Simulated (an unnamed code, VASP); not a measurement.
# TaS2: VASP beside the unnamed code

One calculation is typed for both programs; each brings its own data sets and cutoff. How far apart do they land?

Program: the unnamed code. Level of theory: plane waves, with VASP 6.6.1 beside it; band structure at HSE06. Results are calculated unless marked as measured.

### 1. Set-up

It takes space group P-3m1 (No. 164, trigonal). Conventional cell: a = 3.366 Å, b = 3.366 Å, c = 5.897 Å, α = 90.00°, β = 90.00°, γ = 120.00°. Nearest to Ta lie 6 S at 2.46 Å. Nearest to S lie 3 Ta at 2.46 Å. Farther neighbours and most contacts between anions are not listed.

### 2. The unnamed code: band structure, HSE06

The unnamed code runs on its default PAW (the set named soft_2) files.

The same path points are solved in both programs, so levels can be compared one by one.

input.yaml reads:

```yaml
crystal:
  lattice:
    - [3.3660002125, 0.0, 0.0]
    - [-1.6830001063, 2.9150416932, 0.0]
    - [0.0, 0.0, 5.8975]
  atoms:
    - { symbol: Ta, position: [0.0, 0.0, 0.0] }
    - { symbol: S, position: [0.6666666667, 0.3333333333, 0.7436477005] }
    - { symbol: S, position: [0.3333333333, 0.6666666667, 0.2563522995] }
hamiltonian:
  xc: { exchange: pbe, correlation: pbe, exx: { coeff: 0.25, omega: 0.2 } }
  pseudopotentials: { kind: paw }
kpoints:
  mp_grid: { grid: [5, 5, 3] }
  band_path:
    path:
      - [0.0, 0.0, 0.0]
      - [0.44444, 0.0, 0.0]
      - [0.38889, 0.22222, 0.0]
      - [0.18519, 0.18519, 0.0]
      - [0.0, 0.0, 0.11111]
      - [0.0, 0.0, 0.5]
      - [0.44444, 0.0, 0.5]
      - [0.38889, 0.22222, 0.5]
      - [0.18519, 0.18519, 0.5]
      - [0.5, 0.0, 0.38889]
      - [0.33333, 0.33333, 0.0]
      - [0.33333, 0.33333, 0.5]
    npoints: 1
scf:
  occupations: { method: gaussian, width: 0.03 }
  n_extra_bands: 7
output:
  forces: true
  stress: true
  eigenvalues: true
  write_density: true
  write_potential: true
  elf: true
  volumetric_format: npy
```

Command:

```console
> dft run input.yaml --threads 4 --pin off --max-ram 9216MiB --backend cpu --events-out ev --progress --plain --runs-dir out
```

Numbers of over 12 decimals in the logs are rounded to 6 here.

Output:

```text
Warning: output.stress: scf.convergence.dr2_threshold = 1e-7 eV (the SCF's general default) is looser than the 3e-10 eV advised for a printed stress (1e-10 eV for each atom of the cell: 3). What an SCF threshold leaves in a stress goes as its square root, and in the free energy as the threshold itself, and one threshold admits the most on a small cell: [figures from the program's tests cut] Set scf.convergence.dr2_threshold to 3e-10 eV or tighter. The threshold is an SCF's pass mark: one that does not reach it within its budget of iterations ends unconverged, or closes short of it on a stop that the run arms, and scf.convergence.dr2_threshold's page says what that costs each kind of run
Warning: output.stress: scf.exx.energy_threshold = 1e-6 eV is looser than the 3e-8 eV advised for a stress under a hybrid functional (1e-8 eV for each atom of the cell: 3). Every SCF of the exchange loop can meet its threshold on dr2 while the loop round them stops early: no threshold on dr2 bounds what that leaves in the stress. Set scf.exx.energy_threshold to 3e-8 eV or tighter. The threshold is the loop's pass mark: a loop that does not reach it within its budget of cycles ends unconverged, and scf.exx.energy_threshold's page has the law
scf.n_extra_bands = 7 over 13 filled bands (N_el = 25.0): the run solves 20 bands
Engine: dft, aarch64-unknown-linux-gnu
Pseudopotentials: kind: paw
Pseudopotential: Ta, paw, valence charge 13, recommended cutoff 420 eV (normal), Ta.paw
Pseudopotential: S, paw, valence charge 6, recommended cutoff 420 eV (normal), S.paw
Functional definition: unnamed
  parameter a_1 = 0.25
  parameter omega_1 = 0.2/angstrom
  exchange = pbe_x + (-a_1)*pbe_x_sr(omega_1) + a_1*exact_x_sr(omega_1)
  correlation = pbe_c
Crystal: 3 atoms, lattice volume = 57.866 Å³
Basis set: ecut = 420 eV, 1135 PW (Γ), exchange–correlation on 48×48×80 points (8 copies of the dense FFT grid, shifted against one another)
Bands: 20, of which v1, the nominal top of the filled ones, is band 13 counted from 1 (12 counted from 0)
Symmetry: 12 space group operations
Space group: P-3m1 (ITA 164), of the structure as read, at distance tolerance 3.9e-5 Å
k-points: 12 of 75
Non-local potential: Ta, projectors of the file, l = 0: 3, l = 1: 2, l = 2: 2, l = 3: 1
Non-local potential: S, projectors of the file, l = 0: 2, l = 1: 2, l = 2: 2
PAW form: soft (Blöchl's): semilocal exchange-correlation on the pseudo side does not see the compensation charge
PAW frozen core: Ta, regenerated for the run's functional, and the local potential with it (the file was generated under x = pbe(κ = 0.804, μ = 0.219515), c = pbe(β = 0.066725))
PAW frozen core: S, regenerated for the run's functional, and the local potential with it (the file was generated under x = pbe(κ = 0.804, μ = 0.219515), c = pbe(β = 0.066725))
PAW one-centre angular grid: Ta, 590 points (default); XC on 64 Gauss nodes
PAW one-centre angular grid: S, 110 points (default); XC on 64 Gauss nodes
Initial density: superposition of atomic densities (neutral atoms: chi_scale 0, normalization atom), corrected by the library's trained network
Initial wavefunctions: pseudopotential atomic-orbital guess
Functional: x = pbe(κ = 0.804, μ = 0.219515), c = pbe(β = 0.066725), warm-up for x = pbe(κ = 0.804, μ = 0.219515) + 0.25 (exact − pbe) at short range (hse, ω = 0.2 Å⁻¹), c = pbe(β = 0.066725)
SCF iter   1: F=—  HF=-11739.460183 eV  |F-HF|=—  |Δ(HF+E_count)|=         —  Δρ=4.30e-3  dr2=1.88e-2  ethr=1.77e-3  ⟨swp⟩=9.9  Hψ=1129  notcnv=0
preconditioner: auto → none  [insulator: Δε(μ)=0.240 eV  Ē_g=10.640 eV  σ=0.030 eV  W_gap=0.66  n_scr=10 (ndim 8)  ℏωp=20.1 eV  f_vac=0.010  D(μ)=2.22/eV (n_scr^D=22)]
iter 2 solved again at ethr=6.40e-6 eV; its pass at ethr=7.52e-5 eV (dr2=1.60e-3 eV) is discarded
SCF iter   2: F=—  HF=-11739.455402 eV  |F-HF|=—  |Δ(HF+E_count)|=   4.78e-3  Δρ=1.62e-3  dr2=1.58e-3  ethr=6.40e-6  ⟨swp⟩=2.3  Hψ=995  notcnv=0  defer=1
SCF iter   3: F=—  HF=-11739.455329 eV  |F-HF|=—  |Δ(HF+E_count)|=   7.32e-5  Δρ=6.04e-4  dr2=4.63e-4  ethr=6.32e-6  ⟨swp⟩=3.0  Hψ=548  notcnv=0
SCF iter   4: F=—  HF=-11739.455304 eV  |F-HF|=—  |Δ(HF+E_count)|=   2.52e-5  Δρ=2.20e-4  dr2=1.12e-5  ethr=1.85e-6  ⟨swp⟩=3.0  Hψ=428  notcnv=0
SCF iter   5: F=—  HF=-11739.455322 eV  |F-HF|=—  |Δ(HF+E_count)|=   1.77e-5  Δρ=3.91e-5  dr2=8.42e-7  ethr=4.47e-8  ⟨swp⟩=3.3  Hψ=494  notcnv=0
SCF iter   6: F=—  HF=-11739.455321 eV  |F-HF|=—  |Δ(HF+E_count)|=   2.85e-7  Δρ=1.43e-5  dr2=1.04e-7  ethr=3.37e-9  ⟨swp⟩=2.8  Hψ=416  notcnv=0
SCF iter   7: F=—  HF=-11739.455321 eV  |F-HF|=—  |Δ(HF+E_count)|=   1.09e-8  Δρ=3.46e-6  dr2=1.00e-8  ethr=4.15e-10  ⟨swp⟩=3.1  Hψ=500  notcnv=0
SCF iter   8: F=—  HF=-11739.455321 eV  |F-HF|=—  |Δ(HF+E_count)|=   2.92e-9  Δρ=1.25e-6  dr2=1.03e-9  ethr=4.00e-11  ⟨swp⟩=3.0  Hψ=446  notcnv=0
SCF iter   9: F=-11739.455321 eV  HF=-11739.455321 eV  |F-HF|=1.09e-11  |Δ(HF+E_count)|=  2.91e-10  Δρ=1.34e-7  dr2=7.79e-12  ethr=4.13e-12  ⟨swp⟩=3.0  Hψ=490  notcnv=0
SCF 1 converged in 9 iterations: F = -11739.455321 eV  dr2 = 7.79e-12
  greatest PAW one-centre occupation: 0.998 electrons in one spin orbital (limit 2), on the Ta atom at site 0 (counted from 0), in its partial waves of l = 0
Initial density: handed on by an earlier stage of this run
Initial wavefunctions: those handed on with the density
Functional: x = pbe(κ = 0.804, μ = 0.219515) + 0.25 (exact − pbe) at short range (hse, ω = 0.2 Å⁻¹), c = pbe(β = 0.066725)
Exchange kernel: α = 0.2500, screened, ω = 0.2000 Å⁻¹, Wigner–Seitz truncation, v(0) = 1117.4211 eV·Å³, q-mesh 5×5×3, nearest image of the exchange supercell L = 16.83 Å, pair-density grid 15×15×25, without the augmentation charges, whose exchange is taken in its separable form by FFT convolution over the k-point mesh (sized by the pseudopotential files, 20×20×40 at the most), smooth part of the exact exchange by density-matrix convolution
Frozen-core exchange: fock
[...]
preconditioner: auto → none  [insulator: Δε(μ)=0.331 eV  Ē_g=12.207 eV  σ=0.030 eV  W_gap=0.64  n_scr=10 (ndim 8)  ℏωp=20.1 eV  f_vac=0.009  D(μ)=2.03/eV (n_scr^D=22)]
[...]
SCF 2 stopped early in 9 iterations: F = -11741.153617 eV  dr2 = 3.04e-7
  Residual-converged pass: ⟨swp⟩=3.0  Hψ=479  notcnv=0  max |occ|·‖R‖ = 6.5e-6 eV (tolerance 6.7e-6 eV)  dr2=3.04e-7  dr2_onsite=9.26e-10  max |Δocc| = 3.5e-11
  greatest PAW one-centre occupation: 0.997 electrons in one spin orbital (limit 2), on the Ta atom at site 0 (counted from 0), in its partial waves of l = 0
hybrid outer 1: dexx = +6.590e-3 eV, tail = 8.39e-6 eV
Exchange kernel: α = 0.2500, screened, ω = 0.2000 Å⁻¹, Wigner–Seitz truncation, v(0) = 1117.4211 eV·Å³, q-mesh 5×5×3, nearest image of the exchange supercell L = 16.83 Å, pair-density grid 15×15×25, without the augmentation charges, whose exchange is taken in its separable form by FFT convolution over the k-point mesh (sized by the pseudopotential files, 20×20×40 at the most), smooth part of the exact exchange by density-matrix convolution
Frozen-core exchange: fock
SCF iter   1: F=—  HF=-11741.153518 eV  |F-HF|=—  |Δ(HF+E_count)|=         —  Δρ=6.63e-5  dr2=3.09e-6  ethr=1.68e-7  ⟨swp⟩=4.0  Hψ=605  notcnv=0
preconditioner: auto → none  [insulator: Δε(μ)=0.286 eV  Ē_g=12.151 eV  σ=0.030 eV  W_gap=0.64  n_scr=10 (ndim 8)  ℏωp=20.1 eV  f_vac=0.009  D(μ)=2.04/eV (n_scr^D=22)]
SCF iter   2: F=—  HF=-11741.153518 eV  |F-HF|=—  |Δ(HF+E_count)|=   5.29e-7  Δρ=1.93e-5  dr2=2.02e-6  ethr=4.77e-9  ⟨swp⟩=3.0  Hψ=460  notcnv=0
SCF iter   3: F=—  HF=-11741.153518 eV  |F-HF|=—  |Δ(HF+E_count)|=   3.74e-8  Δρ=2.03e-6  dr2=1.94e-6  ethr=3.62e-10  ⟨swp⟩=3.0  Hψ=460  notcnv=0
SCF iter   4: F=—  HF=-11741.153554 eV  |F-HF|=—  |Δ(HF+E_count)|=   3.63e-5  Δρ=2.30e-5  dr2=2.34e-7  ethr=1.01e-11  ⟨swp⟩=5.0  Hψ=927  notcnv=0
SCF iter   5: F=—  HF=-11741.153554 eV  |F-HF|=—  |Δ(HF+E_count)|=   7.64e-8  Δρ=4.15e-6  dr2=2.96e-8  ethr=1.01e-11  ⟨swp⟩=4.0  Hψ=654  notcnv=0
SCF iter   6: F=—  HF=-11741.153554 eV  |F-HF|=—  |Δ(HF+E_count)|=  9.86e-10  Δρ=6.26e-7  dr2=2.43e-8  ethr=1.01e-11  ⟨swp⟩=3.0  Hψ=443  notcnv=0
SCF iter   7: F=—  HF=-11741.153554 eV  |F-HF|=—  |Δ(HF+E_count)|=   1.65e-7  Δρ=3.69e-6  dr2=5.79e-9  ethr=1.17e-12  ⟨swp⟩=5.0  Hψ=762  notcnv=0
SCF iter   8: F=—  HF=-11741.153554 eV  |F-HF|=—  |Δ(HF+E_count)|=   1.57e-9  Δρ=1.69e-7  dr2=7.56e-10  ethr=1.17e-12  ⟨swp⟩=4.0  Hψ=546  notcnv=0
Mixer restart at iter 8: flushing history
SCF iter   9: F=-11741.153554 eV  HF=-11741.153554 eV  |F-HF|=7.09e-11  |Δ(HF+E_count)|=   4.38e-9  Δρ=7.04e-7  dr2=1.85e-10  ethr=1.00e-12  ⟨swp⟩=4.0  Hψ=567  notcnv=0
SCF 3 converged in 9 iterations: F = -11741.153554 eV  dr2 = 1.85e-10
  Residual-converged pass: ⟨swp⟩=3.0  Hψ=453  notcnv=0  max |occ|·‖R‖ = 2.3e-7 eV (tolerance 2.7e-7 eV)  dr2=1.85e-10  dr2_onsite=5.39e-12  max |Δocc| = 5.0e-13
hybrid outer 2: dexx = +2.183e-7 eV, tail = 4.56e-9 eV, Δε = 1.33e-3 eV (about 3.07e-5 eV left of the loop's levels), ΔF = 1.68e-3 eV/Å (tail 3.07e-4)
NSCF: frozen V_eff on 12 k-points
hybrid SCF converged: 2 outer / 18 inner (+9 warm-up), last move |dexx| = 2.18e-7 eV, tail = 4.56e-9 eV
Stability not checked: this state was not tested for a lower state beside it, because the functional holds exact exchange (a hybrid, or Hartree-Fock), whose exchange loop this test does not read (fock_operator; see scf.lower_state_search)
Free energy (F): -11741.153554 eV
Frozen-core exchange: fock
Harris-Foulkes:  -11741.153554 eV  (|F-HF|=7.09e-11)
Internal energy: -11741.152634 eV  (E = F + TS)
E sigma→0 (E₀):  -11741.153094 eV
Entropy (-TS):   -0.000920 eV (-0.307 meV/atom)
Fermi energy:    10.597022 eV
--- Per-component energies (eV) ---
  E_band       = -231.463663
  E_kinetic    = 577.950380
  E_local      = -1377.960546  (includes V_loc(G=0)·N_el)
  E_nonlocal   = 73.002283
  E_hartree    = 518.729412
  E_xc         = -330.280798
  E_vxc        = -302.927683  (∫ρ·V_xc dr)
  E_exx        = -58.944679  (= α·E_x^exact, valence–valence)
  E_paw        = -9621.884115  (= ΣΔE_a)
  E_vpaw       = -121.097540  (= ΣTr[D̂ρ^β])
  E_aug_tail   = 0.000140  (compensation charges beyond the density's cutoff)
  E_ewald      = -1518.225034
  E_core_change = -3.539677  (= ΣΔE_core)
  E_smearing   = -0.000920  (= −TS)
  E_closure    = 0.000000  (closes the sum)
  Σ components = -11741.153554   (vs F -11741.153554, Δ=-1.82e-12)
--- Forces (eV/Å), atoms counted from 1 ---
  atom   1  Ta    -0.00000000    -0.00000000     0.00000000
  atom   2  S      0.00000000    -0.00000000     0.14883053
  atom   3  S     -0.00000000     0.00000000    -0.14883053
  max |Σ_I F_I| component: 5.25e-31 eV/Å
--- Stress (GPa, compression-positive) ---
        0.878971       0.000000       0.000000
        0.000000       0.878971      -0.000000
        0.000000      -0.000000       1.415339
  P = ⅓ Tr σ = 1.0578 GPa (10.578 kbar)
--- Band table (eV; the first three rows and the last of 12) ---
  k-point 0: bands = [... 9 lower, 8.6140, 9.2774, 9.2774, 10.6375, 10.6375, 10.7759, 14.8167, 14.8167, ... 3 higher]
  k-point 1: bands = [... 9 lower, 6.7684, 9.1501, 9.1501, 10.6046, 10.6046, 11.6499, 15.1680, 15.1680, ... 3 higher]
  k-point 2: bands = [... 9 lower, 6.2906, 8.0197, 8.3976, 10.1691, 11.9270, 12.0310, 14.7865, 14.9956, ... 3 higher]
  k-point 11: bands = [... 9 lower, 5.6692, 6.0086, 6.7977, 10.8434, 12.9399, 13.2634, 14.8830, 16.3566, ... 3 higher]
```

It took 21 s on 4 threads of Arm Neoverse V2, shared host; peak memory 0.86 GiB.

(Part 1 of 2 ends here.)

[Lines on the potential files, build, host, timing and source positions are cut from VASP's logs without a mark.]

[Logs are printed without paths, hosts, clocks, repeated set-up lines and the standing remarks that a program may print on its own settings, such as how far it seeks lower states.]

[Hosts, paths, dates, database ids (printed as entryN), source tags and the programs' standing remarks are cut or masked in the printed files.]
